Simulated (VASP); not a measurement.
# KZn13 (Fm-3c) in VASP: single point with PBE

Aim: the single point of KZn13 with PBE.

Everything below comes from runs of VASP 6.6.1. Logs are shortened: lines on timing, memory, paths and dates and some standing lists are left out, and cuts for length are marked.

**1. The crystal as given**

Symmetry: Fm-3c, No. 226, cubic system. Conventional cell: a = 12.167 Å, b = 12.167 Å, c = 12.167 Å, α = 90.00°, β = 90.00°, γ = 90.00°. K (site symmetry 432) has 24 Zn at 3.54 Å as nearest neighbours. Zn (site symmetry m) is surrounded by 10 Zn at 2.56 to 2.89 Å. Around Zn (site symmetry m-3) lie 12 Zn at 2.63 Å.

The cell comes from a database or a generator and needn't be the stable form of this composition.

**2. Single point, PBE**

File INCAR:

```
SYSTEM = KZn13
PREC     = Accurate       ! precision mode
ENCUT    = 520            ! plane-wave cutoff, eV
EDIFF    = 1E-7           ! SCF threshold, eV
ISMEAR   = 0              ! smearing method
SIGMA    = 0.1            ! smearing width, eV
LREAL    = Auto         
LASPH    = .TRUE.         ! aspherical terms in the spheres
NELM     = 100            ! most SCF steps
ALGO     = Fast           ! electronic algorithm
ISIF     = 2              ! what is computed and relaxed
LWAVE    = .FALSE.        ! write WAVECAR
LCHARG   = .TRUE.         ! write CHGCAR
GGA      = PE             ! functional
LELF     = .TRUE.         ! ELF
LVHAR    = .TRUE.       
NBANDS   = 185            ! bands
```

File KPOINTS:

```
Automatic mesh
0
G
  4 4 4
  0 0 0
```

File POSCAR:

```
KZn13
1.0
    0.0000000000      6.0834670000      6.0834670000
    6.0834670000      0.0000000000      6.0834670000
    6.0834670000      6.0834670000      0.0000000000
K Zn
2 26
Direct
    0.7500000000      0.7500000000      0.7500000000
    0.2500000000      0.2500000000      0.2500000000
    0.7988760000      0.4384930000      0.5615070000
    0.2988760000      0.7011240000      0.0615070000
    0.0615070000      0.9384930000      0.2988760000
    0.2988760000      0.9384930000      0.7011240000
    0.9384930000      0.2988760000      0.0615070000
    0.9384930000      0.7011240000      0.2988760000
    0.0615070000      0.2988760000      0.7011240000
    0.5615070000      0.4384930000      0.2011240000
    0.2011240000      0.4384930000      0.7988760000
    0.4384930000      0.2011240000      0.5615070000
    0.2011240000      0.7988760000      0.5615070000
    0.4384930000      0.5615070000      0.7988760000
    0.5615070000      0.7988760000      0.4384930000
    0.7988760000      0.2011240000      0.4384930000
    0.7988760000      0.5615070000      0.2011240000
    0.0615070000      0.7011240000      0.9384930000
    0.7011240000      0.2988760000      0.9384930000
    0.7011240000      0.9384930000      0.0615070000
    0.2988760000      0.0615070000      0.9384930000
    0.9384930000      0.0615070000      0.7011240000
    0.7011240000      0.0615070000      0.2988760000
    0.5615070000      0.2011240000      0.7988760000
    0.4384930000      0.7988760000      0.2011240000
    0.2011240000      0.5615070000      0.4384930000
    0.0000000000      0.0000000000      0.0000000000
    0.5000000000      0.5000000000      0.5000000000
```

Potentials or basis: VASP PAW PBE potentials, release 64 (K_sv, Zn).

Started as:

```bash
> cat potpaw_PBE.64/K_sv/POTCAR potpaw_PBE.64/Zn/POTCAR > POTCAR
> mpirun -np 1 vasp_std > vasp.out
```

OUTCAR:

```text
SYSTEM = KZn13
   PREC = Accurate
   ENCUT = 520
   EDIFF = 1E-7
   ISMEAR = 0
   LREAL = Auto
   LASPH = .TRUE.
   NELM = 100
   ISIF = 2
   GGA = PE

 ion  position               nearest neighbor table
   1  0.750  0.750  0.750-
   2  0.250  0.250  0.250-
   3  0.799  0.438  0.562-   8 2.56   9 2.56  28 2.63  22 2.66  19 2.66  17 2.73  14 2.73  15 2.73
                            16 2.73  24 2.89
   4  0.299  0.701  0.062-  10 2.56  14 2.56  27 2.63  26 2.66  25 2.66  21 2.73   6 2.73   8 2.73
                            18 2.73   5 2.89
   5  0.062  0.938  0.299-  13 2.56  16 2.56  27 2.63  26 2.66  25 2.66  23 2.73   7 2.73   8 2.73
                            21 2.73   4 2.89
   6  0.299  0.938  0.701-  12 2.56  15 2.56  27 2.63  14 2.66  13 2.66   9 2.73  21 2.73  22 2.73
                             4 2.73  18 2.89
   7  0.938  0.299  0.062-  11 2.56  17 2.56  27 2.63  10 2.66  16 2.66   9 2.73  19 2.73  21 2.73
                             5 2.73  23 2.89
   8  0.938  0.701  0.299-   3 2.56  26 2.56  27 2.63  15 2.66  17 2.66  18 2.73  23 2.73   4 2.73
                             5 2.73  20 2.89
   9  0.062  0.299  0.701-   3 2.56  26 2.56  27 2.63  11 2.66  12 2.66  19 2.73  22 2.73   6 2.73
                             7 2.73  21 2.89
  10  0.562  0.438  0.201-   4 2.56  19 2.56  28 2.63   7 2.66  23 2.66  17 2.73  25 2.73  26 2.73
                            12 2.73  16 2.89
  11  0.201  0.438  0.799-   7 2.56  18 2.56  28 2.63  21 2.66   9 2.66  14 2.73  24 2.73  26 2.73
[... 17 lines left out ...]
  20  0.701  0.938  0.062-  24 2.56  25 2.56  27 2.63  15 2.66  17 2.66  23 2.73  18 2.73  19 2.73
                            22 2.73   8 2.89
  21  0.299  0.062  0.938-  24 2.56  25 2.56  27 2.63  12 2.66  11 2.66   5 2.73   6 2.73   7 2.73
                             4 2.73   9 2.89
  22  0.938  0.062  0.701-  13 2.56  16 2.56  27 2.63   3 2.66  24 2.66  18 2.73  20 2.73   6 2.73
                             9 2.73  19 2.89
  23  0.701  0.062  0.299-  12 2.56  15 2.56  27 2.63  10 2.66  16 2.66   8 2.73  19 2.73  20 2.73
                             5 2.73   7 2.89
  24  0.562  0.201  0.799-  20 2.56  21 2.56  28 2.63  22 2.66  19 2.66  12 2.73  14 2.73  16 2.73
                            11 2.73   3 2.89
  25  0.438  0.799  0.201-  20 2.56  21 2.56  28 2.63   5 2.66   4 2.66  17 2.73  10 2.73  13 2.73
                            15 2.73  26 2.89
  26  0.201  0.562  0.438-   8 2.56   9 2.56  28 2.63   5 2.66   4 2.66  11 2.73  12 2.73  13 2.73
                            10 2.73  25 2.89
  27  0.000  0.000  0.000-   4 2.63   5 2.63   6 2.63   7 2.63   8 2.63   9 2.63  18 2.63  19 2.63
                            20 2.63  21 2.63  22 2.63  23 2.63
  28  0.500  0.500  0.500-   3 2.63  10 2.63  11 2.63  12 2.63  13 2.63  14 2.63  15 2.63  16 2.63
                            17 2.63  24 2.63  25 2.63  26 2.63

  LATTYP: Found a face centered cubic cell.
 ALAT       =    12.1669340000

  Lattice vectors:

 A1 = (   0.0000000000,   6.0834670000,   6.0834670000)
 A2 = (   6.0834670000,   0.0000000000,   6.0834670000)
 A3 = (   6.0834670000,   6.0834670000,   0.0000000000)

Analysis of symmetry for initial positions (statically):
=====================================================================
 Subroutine PRICEL returns:
 Original cell was already a primitive cell.

 Routine SETGRP: Setting up the symmetry group for a
 face centered cubic supercell.

 Subroutine GETGRP returns: Found 48 space group operations
 (whereof 24 operations were pure point group operations)
 out of a pool of 48 trial point group operations.

The static configuration has the point symmetry T_h .
 The point group associated with its full space group is O_h .

Analysis of symmetry for dynamics (positions and initial velocities):
=====================================================================
 Subroutine PRICEL returns:
 Original cell was already a primitive cell.

 Routine SETGRP: Setting up the symmetry group for a
 face centered cubic supercell.

 Subroutine GETGRP returns: Found 48 space group operations
 (whereof 24 operations were pure point group operations)
 out of a pool of 48 trial point group operations.

The dynamic configuration has the point symmetry T_h .
 The point group associated with its full space group is O_h .

 Subroutine INISYM returns: Found 48 space group operations
 (whereof 24 operations are pure point group operations),
 and found     1 'primitive' translations

----------------------------------------------------------------------------------------

                                     Primitive cell

  volume of cell :     450.2808

  direct lattice vectors                    reciprocal lattice vectors
     0.000000000  6.083467000  6.083467000    -0.082189975  0.082189975  0.082189975
     6.083467000  0.000000000  6.083467000     0.082189975 -0.082189975  0.082189975
     6.083467000  6.083467000  0.000000000     0.082189975  0.082189975 -0.082189975

  length of vectors
     8.603321538  8.603321538  8.603321538     0.142357212  0.142357212  0.142357212

  position of ions in fractional coordinates (direct lattice)
     0.750000000  0.750000000  0.750000000
[... 64 lines left out ...]
 Grid dimensions read from file:
 generate k-points for:    4    4    4

 Generating k-lattice:

  Cartesian coordinates                     Fractional coordinates (reciprocal lattice)
    -0.020547494  0.020547494  0.020547494     0.250000000  0.000000000  0.000000000
     0.020547494 -0.020547494  0.020547494     0.000000000  0.250000000  0.000000000
     0.020547494  0.020547494 -0.020547494     0.000000000  0.000000000  0.250000000

  Length of vectors
     0.035589303  0.035589303  0.035589303

  Shift w.r.t. Gamma in fractional coordinates (k-lattice)
     0.000000000  0.000000000  0.000000000

 Subroutine IBZKPT returns following result:
 ===========================================

 Found      8 irreducible k-points:

 Following reciprocal coordinates:
            Coordinates               Weight
  0.000000  0.000000  0.000000      1.000000
  0.250000  0.000000  0.000000      8.000000
  0.500000  0.000000  0.000000      4.000000
  0.250000  0.250000  0.000000      6.000000
  0.500000  0.250000  0.000000     24.000000
 -0.250000  0.250000  0.000000     12.000000
  0.500000  0.500000  0.000000      3.000000
 -0.250000  0.500000  0.250000      6.000000
   k-points           NKPTS =      8   k-points in BZ     NKDIM =      8   number of bands    NBANDS=    185
   number of dos      NEDOS =    301   number of ions     NIONS =     28
   total plane-waves  NPLWV = 262144
   dimension x,y,z NGX =    64 NGY =   64 NGZ =   64
   dimension x,y,z NGXF=   128 NGYF=  128 NGZF=  128
   ions per type =               2  26
   NGX,Y,Z   is equivalent  to a cutoff of  12.37, 12.37, 12.37 a.u.
   NGXF,Y,Z  is equivalent  to a cutoff of  24.73, 24.73, 24.73 a.u.
 SYSTEM =  KZn13
   PREC   = accura    normal or accurate (medium, high low for compatibility)
   ISTART =      0    job   : 0-new  1-cont  2-samecut
   ICHARG =      2    charge: 1-file 2-atom 10-const
   ISPIN  =      1    spin polarized calculation?
   LNONCOLLINEAR =      F non collinear calculations
   LSORBIT =      F    spin-orbit coupling
   LASPH  =      T    aspherical Exc in radial PAW
   ENCUT  =  520.0 eV  38.22 Ry    6.18 a.u.  16.00 16.00 16.00*2*pi/ulx,y,z
   NELM   =    100;   NELMIN=  2; NELMDL= -5     # of ELM steps
   EDIFF  = 0.1E-06   stopping-criterion for ELM
   LREAL  =      T    real-space projection
   EDIFFG = 0.1E-05   stopping-criterion for IOM
   NSW    =      0    number of steps for IOM
   IBRION =     -1    ionic relax: 0-MD 1-quasi-New 2-CG
   NFREE  =      0    steps in history (QN), initial steepest desc. (CG)
   ISIF   =      2    stress and relaxation
   ISYM   =      2    0-nonsym 1-usesym 2-fastsym
   POTIM  = 0.5000    time-step for ionic-motion
   TEBEG  =    0.0;   TEEND  =   0.0 temperature during run
   PSTRESS=    0.0 pullay stress
   NELECT =     330.0000    total number of electrons
   NUPDOWN=      -1.0000    fix difference up-down
   EMIN   =  10.00;   EMAX   =-10.00  energy-range for DOS
   EFERMI =   0.00;   METHOD = LEGACY
   ISMEAR =     0;   SIGMA  =   0.10  broadening in eV -4-tet -1-fermi 0-gaus
   EFERMI_NEDOS =   21; number of points for ismear=-14 and -15
   IALGO  =     68    algorithm
   IMIX   =      4    mixing-type and parameters
     AMIX     =   0.40;   BMIX     =  1.00
     AMIX_MAG =   1.60;   BMIX_MAG =  1.00
  volume/ion in A,a.u.               =      16.08       108.52
  Fermi-wavevector in a.u.,A,eV,Ry     =   1.475995  2.789227 29.641139  2.178562
  Thomas-Fermi vector in A             =   2.590576
   LORBIT       =      0    0 simple, 1 ext, 2 COOP (PROOUT), +10 PAW based schemes
   GGA     = PE    functional components
   LHFCALC =     F    Hartree Fock is set to
   AEXX    =    0.0000 exact exchange contribution
   IVDW    =     0    specifies the selected vdW correction
   LEPSILON=     F    determine dielectric tensor
   LRPA    =     F    only Hartree local field effects (RPA)
 non-spin polarized calculation
 RMM-DIIS sequential band-by-band and
 Gauss-broadening in eV      SIGMA  =   0.10
  energy-cutoff  :      520.00
  volume of cell :      450.28
 maximum number of plane-waves:     12180
   NGX = 31   NGY = 31   NGZ = 31

 number of electron     330.0000158 magnetization

 Free energy of the ion-electron system (eV)
  ---------------------------------------------------
  ext. energy  EPLUGINS =         0.00000000
  ---------------------------------------------------
  free energy    TOTEN  =       -32.64911463 eV

  energy without entropy =      -32.62146698  energy(sigma->0) =      -32.63529080

 E-fermi :   2.7930     XC(G=0): -11.1266

 val. band max:        2.7650362003   @ k =   0.5000   0.5000   0.0000
 cond. band min:       2.8007584654   @ k =  -0.2500   0.2500   0.0000
 fundamental gap:      0.0357222650
 Fermi energy:         2.7929930805

 k-point     1 :       0.0000    0.0000    0.0000
  band No.  band energies     occupation
      1     -27.4572      2.00000
      2     -27.4570      2.00000
      3     -11.0470      2.00000
      4     -11.0470      2.00000
      5     -11.0470      2.00000
      6     -11.0386      2.00000
[... 1429 lines left out ...]
    176       5.7419      0.00000
    177       5.9353      0.00000
 [bands above 177 left out]

------------------------ aborting loop because EDIFF is reached ----------------------------------------

  FORCE on cell =-STRESS in cart. coord.  units (eV):
  Direction    XX          YY          ZZ          XY          YZ          ZX
  --------------------------------------------------------------------------------------
  -------------------------------------------------------------------------------------
  Total       10.2496149     10.2496149     10.2496149      0.0000000     -0.0000000     -0.0000000
  in kB       36.4699078     36.4699078     36.4699078      0.0000000     -0.0000000     -0.0000000
  external PRESSURE =      36.4699078 kB  Pullay stress =       0.0000000 kB

 VOLUME and BASIS-vectors are now :
 -----------------------------------------------------------------------------
  energy-cutoff  :      520.00
  volume of cell :      450.28
      direct lattice vectors                 reciprocal lattice vectors
     0.000000000  6.083467000  6.083467000    -0.082189975  0.082189975  0.082189975
     6.083467000  0.000000000  6.083467000     0.082189975 -0.082189975  0.082189975
     6.083467000  6.083467000  0.000000000     0.082189975  0.082189975 -0.082189975

 POSITION                                       TOTAL-FORCE (eV/Angst)
 -----------------------------------------------------------------------------------
      9.12520      9.12520      9.12520        -0.000000     -0.000000      0.000000
      3.04173      3.04173      3.04173        -0.000000     -0.000000      0.000000
      6.08347      8.27585      7.52749        -0.000000      0.017893      0.087528
      4.63944      2.19238      6.08347        -0.087528      0.017893      0.000000
      7.52749      2.19238      6.08347         0.087528      0.017893      0.000000
      9.97456      6.08347      7.52749        -0.017893     -0.000000      0.087528
[... 20 lines left out ...]
      0.00000      0.00000      0.00000        -0.000000     -0.000000      0.000000
      6.08347      6.08347      6.08347        -0.000000     -0.000000      0.000000
 -----------------------------------------------------------------------------------
    total drift:                               -0.000000     -0.000000      0.000000

  FREE ENERGIE OF THE ION-ELECTRON SYSTEM (eV)
  ---------------------------------------------------
  free  energy   TOTEN  =       -32.6491146305 eV

  energy  without entropy=      -32.6214669768  energy(sigma->0) =      -32.63529080
```

Run time: 35 min. Hardware: 1 thread of Intel Xeon 6975P-C (Granite Rapids), shared host; peak memory 0.84 GiB.

What came out:

| Item | Value |
| --- | --- |
| Free energy | -32.6491 eV |
| Pressure | 3.6 GPa |
| Largest force | 0.089 eV/Å |
| Band gap on the k mesh | none (metal or under the smearing width) |

Forces in eV/Å, atoms in the order of the input:
```
K    0.000  0.000  0.000
K    0.000  0.000  0.000
Zn   0.000  0.018  0.088
Zn  -0.088  0.018  0.000
Zn   0.088  0.018  0.000
Zn  -0.018  0.000  0.088
Zn   0.018  0.000  0.088
Zn   0.000  0.088 -0.018
Zn   0.000 -0.088  0.018
Zn  -0.018 -0.088  0.000
Zn   0.088  0.000 -0.018
Zn  -0.088  0.000 -0.018
Zn   0.018 -0.088  0.000
Zn   0.018  0.088  0.000
Zn   0.088  0.000  0.018
Zn  -0.018  0.088  0.000
Zn  -0.088  0.000  0.018
Zn  -0.018  0.000 -0.088
Zn   0.088 -0.018  0.000
Zn   0.000 -0.088 -0.018
Zn   0.000  0.088  0.018
Zn  -0.088 -0.018  0.000
Zn   0.018  0.000 -0.088
Zn   0.000  0.018 -0.088
Zn   0.000 -0.018  0.088
Zn   0.000 -0.018 -0.088
Zn   0.000  0.000  0.000
Zn   0.000  0.000  0.000
```

Levels at points of the mesh, in eV from the Fermi level:
| k point | band 162 | band 163 | band 164 | band 165 | band 166 | band 167 | band 168 | band 169 |
| --- | --- | --- | --- | --- | --- | --- | --- | --- |
| (0.00, 0.00, 0.00) | -0.32 | -0.32 | -0.32 | 0.84 | 0.84 | 0.84 | 1.65 | 1.65 |
| (0.50, 0.00, 0.00) | -0.77 | -0.77 | -0.77 | -0.56 | -0.56 | 0.49 | 0.49 | 0.49 |
| (0.50, 0.50, 0.00) | -0.67 | -0.51 | -0.34 | -0.03 | 0.24 | 0.24 | 0.43 | 0.90 |
